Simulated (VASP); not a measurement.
# NdSbO4 (R-3m) in VASP: single point with PBE

Aim: the single point of NdSbO4 with PBE.

Program: VASP 6.6.1. These are calculated values, not measurements. Logs are shortened: lines on timing, memory, paths and dates and some standing lists are left out, and cuts for length are marked.

## (1) The cell of the first run

The structure is trigonal, space group R-3m (No. 166). The conventional cell has a = 3.825 Å, b = 3.825 Å, c = 18.170 Å, α = 90.00°, β = 90.00°, γ = 120.00°. Within 3.2 Å of Nd (site symmetry -3m) lie 8 O at 2.42 to 2.54 Å. Sb (site symmetry -3m) has 8 O at 2.03 to 2.26 Å within 2.7 Å. Within 3.0 Å of O (site symmetry 3m) lie 3 Sb at 2.26 Å and 6 O at 2.42 to 2.69 Å and 1 Nd at 2.54 Å. O (site symmetry 3m) has 1 Sb at 2.03 Å and 3 Nd at 2.42 Å and 3 O at 2.69 Å within 2.7 Å.

The cell was generated, and may not be a known phase.

## (2) Single point, PBE

File INCAR:

```
PREC     = Accurate       # precision mode
ENCUT    = 600            # plane-wave cutoff, eV
EDIFF    = 1E-6           # SCF threshold, eV
ISMEAR   = 0              # smearing method
SIGMA    = 0.15           # smearing width, eV
LREAL    = False          # projectors in reciprocal space
LASPH    = True           # aspherical terms in the spheres
NELM     = 200            # most SCF steps
ALGO     = Normal         # electronic algorithm
ISIF     = 2              # what is computed and relaxed
LWAVE    = False          # write WAVECAR
LCHARG   = False          # write CHGCAR
GGA      = PE             # functional
NBANDS   = 29             # bands
GGA_COMPAT= False        
LMAXMIX  = 6              # l up to which the mixer works
```

File KPOINTS:

```
regular mesh
0
Gamma
  4 4 4
```

File POSCAR:

```
NdSbO4
1.0
    1.9125051366      1.1041853538      6.0565875441
   -1.9125051366      1.1041853538      6.0565875441
    0.0000000000     -2.2083707124      6.0565875433
Nd Sb O
1 1 4
Direct
    0.5000000000      0.5000000000      0.5000000000
    0.0000000000      0.0000000000      0.0000000000
    0.6396712275      0.6396712275      0.6396712275
    0.1119274568      0.1119274568      0.1119274568
    0.8880725432      0.8880725432      0.8880725432
    0.3603287725      0.3603287725      0.3603287725
```

Potentials or basis: VASP PAW PBE potentials, release 64 (Nd_3, Sb, O), 4f in core.

On the command line:

```bash
cat potpaw_PBE.64/Nd_3/POTCAR potpaw_PBE.64/Sb/POTCAR potpaw_PBE.64/O/POTCAR > POTCAR
mpirun -np 1 vasp_std > vasp.out
```

OUTCAR:

```text
PREC = Accurate
   ENCUT = 600
   EDIFF = 1E-6
   ISMEAR = 0
   LREAL = False
   LASPH = True
   NELM = 200
   ISIF = 2
   GGA = PE

 ion  position               nearest neighbor table
   1  0.500  0.500  0.500-   4 2.42   5 2.42   4 2.42   4 2.42   5 2.42   5 2.42   6 2.54   3 2.54
                             2 3.75   2 3.75   2 3.75   2 3.75   2 3.75   2 3.75
   2  0.000  0.000  0.000-   4 2.03   5 2.03   3 2.26   6 2.26   3 2.26   3 2.26   6 2.26   6 2.26
                             1 3.75   1 3.75   1 3.75   1 3.75   1 3.75   1 3.75
   3  0.640  0.640  0.640-   2 2.26   2 2.26   2 2.26   1 2.54
   4  0.112  0.112  0.112-   2 2.03   1 2.42   1 2.42   1 2.42
   5  0.888  0.888  0.888-   2 2.03   1 2.42   1 2.42   1 2.42
   6  0.360  0.360  0.360-   2 2.26   2 2.26   2 2.26   1 2.54

  LATTYP: Found a trigonal (rhomboedric) cell.
 ALAT       =     6.4466389594
 COS(alpha) =     0.8239773645

  Lattice vectors:

 A1 = (   1.9125051366,   1.1041853538,   6.0565875441)
 A2 = (  -1.9125051366,   1.1041853538,   6.0565875441)
 A3 = (   0.0000000000,  -2.2083707124,   6.0565875433)

Analysis of symmetry for initial positions (statically):
=====================================================================
 Subroutine PRICEL returns:
 Original cell was already a primitive cell.

 Routine SETGRP: Setting up the symmetry group for a
 trigonal (rhombohedral) supercell.

 Subroutine GETGRP returns: Found 12 space group operations
 (whereof 12 operations were pure point group operations)
 out of a pool of 12 trial point group operations.

The static configuration has the point symmetry D_3d.

Analysis of symmetry for dynamics (positions and initial velocities):
=====================================================================
 Subroutine PRICEL returns:
 Original cell was already a primitive cell.

 Routine SETGRP: Setting up the symmetry group for a
 trigonal (rhombohedral) supercell.

 Subroutine GETGRP returns: Found 12 space group operations
 (whereof 12 operations were pure point group operations)
 out of a pool of 12 trial point group operations.

The dynamic configuration has the point symmetry D_3d.

 Subroutine INISYM returns: Found 12 space group operations
 (whereof 12 operations are pure point group operations),
 and found     1 'primitive' translations

----------------------------------------------------------------------------------------

                                     Primitive cell

  volume of cell :      76.7404

  direct lattice vectors                    reciprocal lattice vectors
     1.912505137  1.104185354  6.056587544     0.261437206  0.150940841  0.055036492
    -1.912505137  1.104185354  6.056587544    -0.261437206  0.150940841  0.055036492
     0.000000000 -2.208370712  6.056587543     0.000000000 -0.301881683  0.055036492

  length of vectors
     6.446638959  6.446638959  6.446638959     0.306857566  0.306857566  0.306857566

  position of ions in fractional coordinates (direct lattice)
     0.500000000  0.500000000  0.500000000
     0.000000000  0.000000000  0.000000000
     0.639671228  0.639671228  0.639671228
     0.111927457  0.111927457  0.111927457
     0.888072543  0.888072543  0.888072543
     0.360328772  0.360328772  0.360328772

  ion indices of the primitive-cell ions
   primitive index   ion index
                 1           1
                 2           2
                 3           3
                 4           4
                 5           5
                 6           6

----------------------------------------------------------------------------------------

 KPOINTS: regular mesh

Automatic generation of k-mesh.
 Grid dimensions read from file:
 generate k-points for:    4    4    4

 Generating k-lattice:

  Cartesian coordinates                     Fractional coordinates (reciprocal lattice)
     0.065359302  0.037735210  0.013759123     0.250000000 -0.000000000  0.000000000
    -0.065359302  0.037735210  0.013759123    -0.000000000  0.250000000  0.000000000
     0.000000000 -0.075470421  0.013759123     0.000000000  0.000000000  0.250000000

  Length of vectors
     0.076714392  0.076714392  0.076714392

  Shift w.r.t. Gamma in fractional coordinates (k-lattice)
     0.000000000  0.000000000  0.000000000

 Subroutine IBZKPT returns following result:
 ===========================================

 Found     13 irreducible k-points:

 Following reciprocal coordinates:
            Coordinates               Weight
  0.000000  0.000000  0.000000      1.000000
  0.250000 -0.000000  0.000000      6.000000
  0.500000 -0.000000  0.000000      3.000000
  0.250000  0.250000  0.000000      6.000000
  0.500000  0.250000  0.000000     12.000000
 -0.250000  0.250000  0.000000      6.000000
  0.500000  0.500000  0.000000      3.000000
  0.250000  0.250000  0.250000      2.000000
  0.500000  0.250000  0.250000      6.000000
 -0.250000  0.250000  0.250000      6.000000
  0.500000  0.500000  0.250000      6.000000
 -0.250000  0.500000  0.250000      6.000000
  0.500000  0.500000  0.500000      1.000000
   k-points           NKPTS =     13   k-points in BZ     NKDIM =     13   number of bands    NBANDS=     29
   number of dos      NEDOS =    301   number of ions     NIONS =      6
   total plane-waves  NPLWV = 157464
   dimension x,y,z NGX =    54 NGY =   54 NGZ =   54
   dimension x,y,z NGXF=   108 NGYF=  108 NGZF=  108
   ions per type =               1   1   4
   NGX,Y,Z   is equivalent  to a cutoff of  13.93, 13.93, 13.93 a.u.
   NGXF,Y,Z  is equivalent  to a cutoff of  27.85, 27.85, 27.85 a.u.
 SYSTEM =  unknown system
   PREC   = accura    normal or accurate (medium, high low for compatibility)
   ISTART =      0    job   : 0-new  1-cont  2-samecut
   ICHARG =      2    charge: 1-file 2-atom 10-const
   ISPIN  =      1    spin polarized calculation?
   LNONCOLLINEAR =      F non collinear calculations
   LSORBIT =      F    spin-orbit coupling
   LASPH  =      T    aspherical Exc in radial PAW
   ENCUT  =  600.0 eV  44.10 Ry    6.64 a.u.  12.88 12.88 12.88*2*pi/ulx,y,z
   NELM   =    200;   NELMIN=  2; NELMDL= -5     # of ELM steps
   EDIFF  = 0.1E-05   stopping-criterion for ELM
   LREAL  =      F    real-space projection
   EDIFFG = 0.1E-04   stopping-criterion for IOM
   NSW    =      0    number of steps for IOM
   IBRION =     -1    ionic relax: 0-MD 1-quasi-New 2-CG
   NFREE  =      0    steps in history (QN), initial steepest desc. (CG)
   ISIF   =      2    stress and relaxation
   ISYM   =      2    0-nonsym 1-usesym 2-fastsym
   POTIM  = 0.5000    time-step for ionic-motion
   TEBEG  =    0.0;   TEEND  =   0.0 temperature during run
   PSTRESS=    0.0 pullay stress
   NELECT =      40.0000    total number of electrons
   NUPDOWN=      -1.0000    fix difference up-down
   EMIN   =  10.00;   EMAX   =-10.00  energy-range for DOS
   EFERMI =   0.00;   METHOD = LEGACY
   ISMEAR =     0;   SIGMA  =   0.15  broadening in eV -4-tet -1-fermi 0-gaus
   EFERMI_NEDOS =   21; number of points for ismear=-14 and -15
   IALGO  =     38    algorithm
   IMIX   =      4    mixing-type and parameters
     AMIX     =   0.40;   BMIX     =  1.00
     AMIX_MAG =   1.60;   BMIX_MAG =  1.00
  volume/ion in A,a.u.               =      12.79        86.31
  Fermi-wavevector in a.u.,A,eV,Ry     =   1.317509  2.489731 23.617396  1.735830
  Thomas-Fermi vector in A             =   2.447545
   LORBIT       =      0    0 simple, 1 ext, 2 COOP (PROOUT), +10 PAW based schemes
   GGA     = PE    functional components
   LHFCALC =     F    Hartree Fock is set to
   AEXX    =    0.0000 exact exchange contribution
   IVDW    =     0    specifies the selected vdW correction
   LEPSILON=     F    determine dielectric tensor
   LRPA    =     F    only Hartree local field effects (RPA)
 non-spin polarized calculation
 Gauss-broadening in eV      SIGMA  =   0.15
  energy-cutoff  :      600.00
  volume of cell :       76.74
 maximum number of plane-waves:      2589
 NGX is ok and might be reduce to    54
   NGX = 25   NGY = 25   NGZ = 25

 number of electron      40.0000000 magnetization

 Free energy of the ion-electron system (eV)
  ---------------------------------------------------
  ext. energy  EPLUGINS =         0.00000000
  ---------------------------------------------------
  free energy    TOTEN  =       -41.39345896 eV

  energy without entropy =      -41.39345888  energy(sigma->0) =      -41.39345892

 E-fermi :   5.3743     XC(G=0): -11.0580

 val. band max:        4.8676740227   @ k =   0.5000   0.5000   0.0000
 cond. band min:       5.8568943521   @ k =   0.0000   0.0000   0.0000
 fundamental gap:      0.9892203295
 Fermi energy:         5.3742787905

 k-point     1 :       0.0000    0.0000    0.0000
  band No.  band energies     occupation
      1     -30.8165      2.00000
      2     -13.9827      2.00000
      3     -13.7291      2.00000
      4     -11.8587      2.00000
      5     -11.7844      2.00000
      6     -11.7844      2.00000
[... 21 lines left out ...]
     28      13.0697      0.00000
     29      14.0272      0.00000

 k-point     2 :       0.2500   -0.0000    0.0000
  band No.  band energies     occupation
      1     -30.7786      2.00000
      2     -14.0134      2.00000
      3     -13.3446      2.00000
      4     -12.8345      2.00000
      5     -11.8843      2.00000
      6     -11.3406      2.00000
[... 21 lines left out ...]
     28      13.8927      0.00000
     29      14.3671      0.00000

 k-point     3 :       0.5000   -0.0000    0.0000
  band No.  band energies     occupation
      1     -30.7402      2.00000
      2     -14.3223      2.00000
      3     -12.6048      2.00000
      4     -12.5217      2.00000
      5     -12.2714      2.00000
      6     -11.9805      2.00000
[... 286 lines left out ...]
      5     -11.4690      2.00000
      6     -11.2246      2.00000
[... 21 lines left out ...]
     28      13.3217      0.00000
     29      14.7789      0.00000

 k-point    13 :       0.5000    0.5000    0.5000
  band No.  band energies     occupation
      1     -30.8163      2.00000
      2     -14.5749      2.00000
      3     -12.6102      2.00000
      4     -12.1422      2.00000
      5     -11.7840      2.00000
      6     -11.7840      2.00000
[... 21 lines left out ...]
     28      13.6593      0.00000
     29      14.6505      0.00000

------------------------ aborting loop because EDIFF is reached ----------------------------------------

  FORCE on cell =-STRESS in cart. coord.  units (eV):
  Direction    XX          YY          ZZ          XY          YZ          ZX
  --------------------------------------------------------------------------------------
  -------------------------------------------------------------------------------------
  Total       -0.4187327     -0.4187327     -0.2973705      0.0000000     -0.0000000      0.0000000
  in kB       -8.7422583     -8.7422583     -6.2084703      0.0000000     -0.0000000      0.0000000
  external PRESSURE =      -7.8976623 kB  Pullay stress =       0.0000000 kB

 VOLUME and BASIS-vectors are now :
 -----------------------------------------------------------------------------
  energy-cutoff  :      600.00
  volume of cell :       76.74
      direct lattice vectors                 reciprocal lattice vectors
     1.912505137  1.104185354  6.056587544     0.261437206  0.150940841  0.055036492
    -1.912505137  1.104185354  6.056587544    -0.261437206  0.150940841  0.055036492
     0.000000000 -2.208370712  6.056587543     0.000000000 -0.301881683  0.055036492

 POSITION                                       TOTAL-FORCE (eV/Angst)
 -----------------------------------------------------------------------------------
      0.00000     -0.00000      9.08488         0.000000      0.000000     -0.000000
      0.00000      0.00000      0.00000         0.000000      0.000000     -0.000000
      0.00000     -0.00000     11.62267         0.000000     -0.000000      0.049655
      0.00000     -0.00000      2.03370         0.000000      0.000000     -0.035413
      0.00000     -0.00000     16.13607         0.000000     -0.000000      0.035413
      0.00000     -0.00000      6.54709         0.000000      0.000000     -0.049655
 -----------------------------------------------------------------------------------
    total drift:                               -0.000000      0.000000      0.000000

  FREE ENERGIE OF THE ION-ELECTRON SYSTEM (eV)
  ---------------------------------------------------
  free  energy   TOTEN  =       -41.3934589649 eV

  energy  without entropy=      -41.3934588786  energy(sigma->0) =      -41.39345892
```

Run time: 3.9 min. Hardware: 1 thread of Intel Xeon 8259CL, shared host; peak memory 0.39 GiB.

What came out:

| Quantity | Value |
| --- | --- |
| Free energy | -41.3935 eV |
| Pressure | -0.8 GPa |
| Largest force | 0.050 eV/Å |
| Band gap on the k mesh | 0.99 eV (least direct gap 1.89 eV) |

Forces in eV/Å, atoms in the order of the input:
```
Nd   0.000  0.000  0.000
Sb   0.000  0.000  0.000
O    0.000  0.000  0.050
O    0.000  0.000 -0.035
O    0.000  0.000  0.035
O    0.000  0.000 -0.050
```

Stress tensor (GPa, compression positive):
```
-0.87  0.00  0.00
 0.00 -0.87  0.00
 0.00  0.00 -0.62
```

Caveat: the k points lie up to 0.48 Å⁻¹ apart; spin-orbit coupling is left out, which moves the levels of the heavy elements; the 4f electrons are frozen in the core, so they carry no moment and show no levels. A k mesh can miss the band edges.
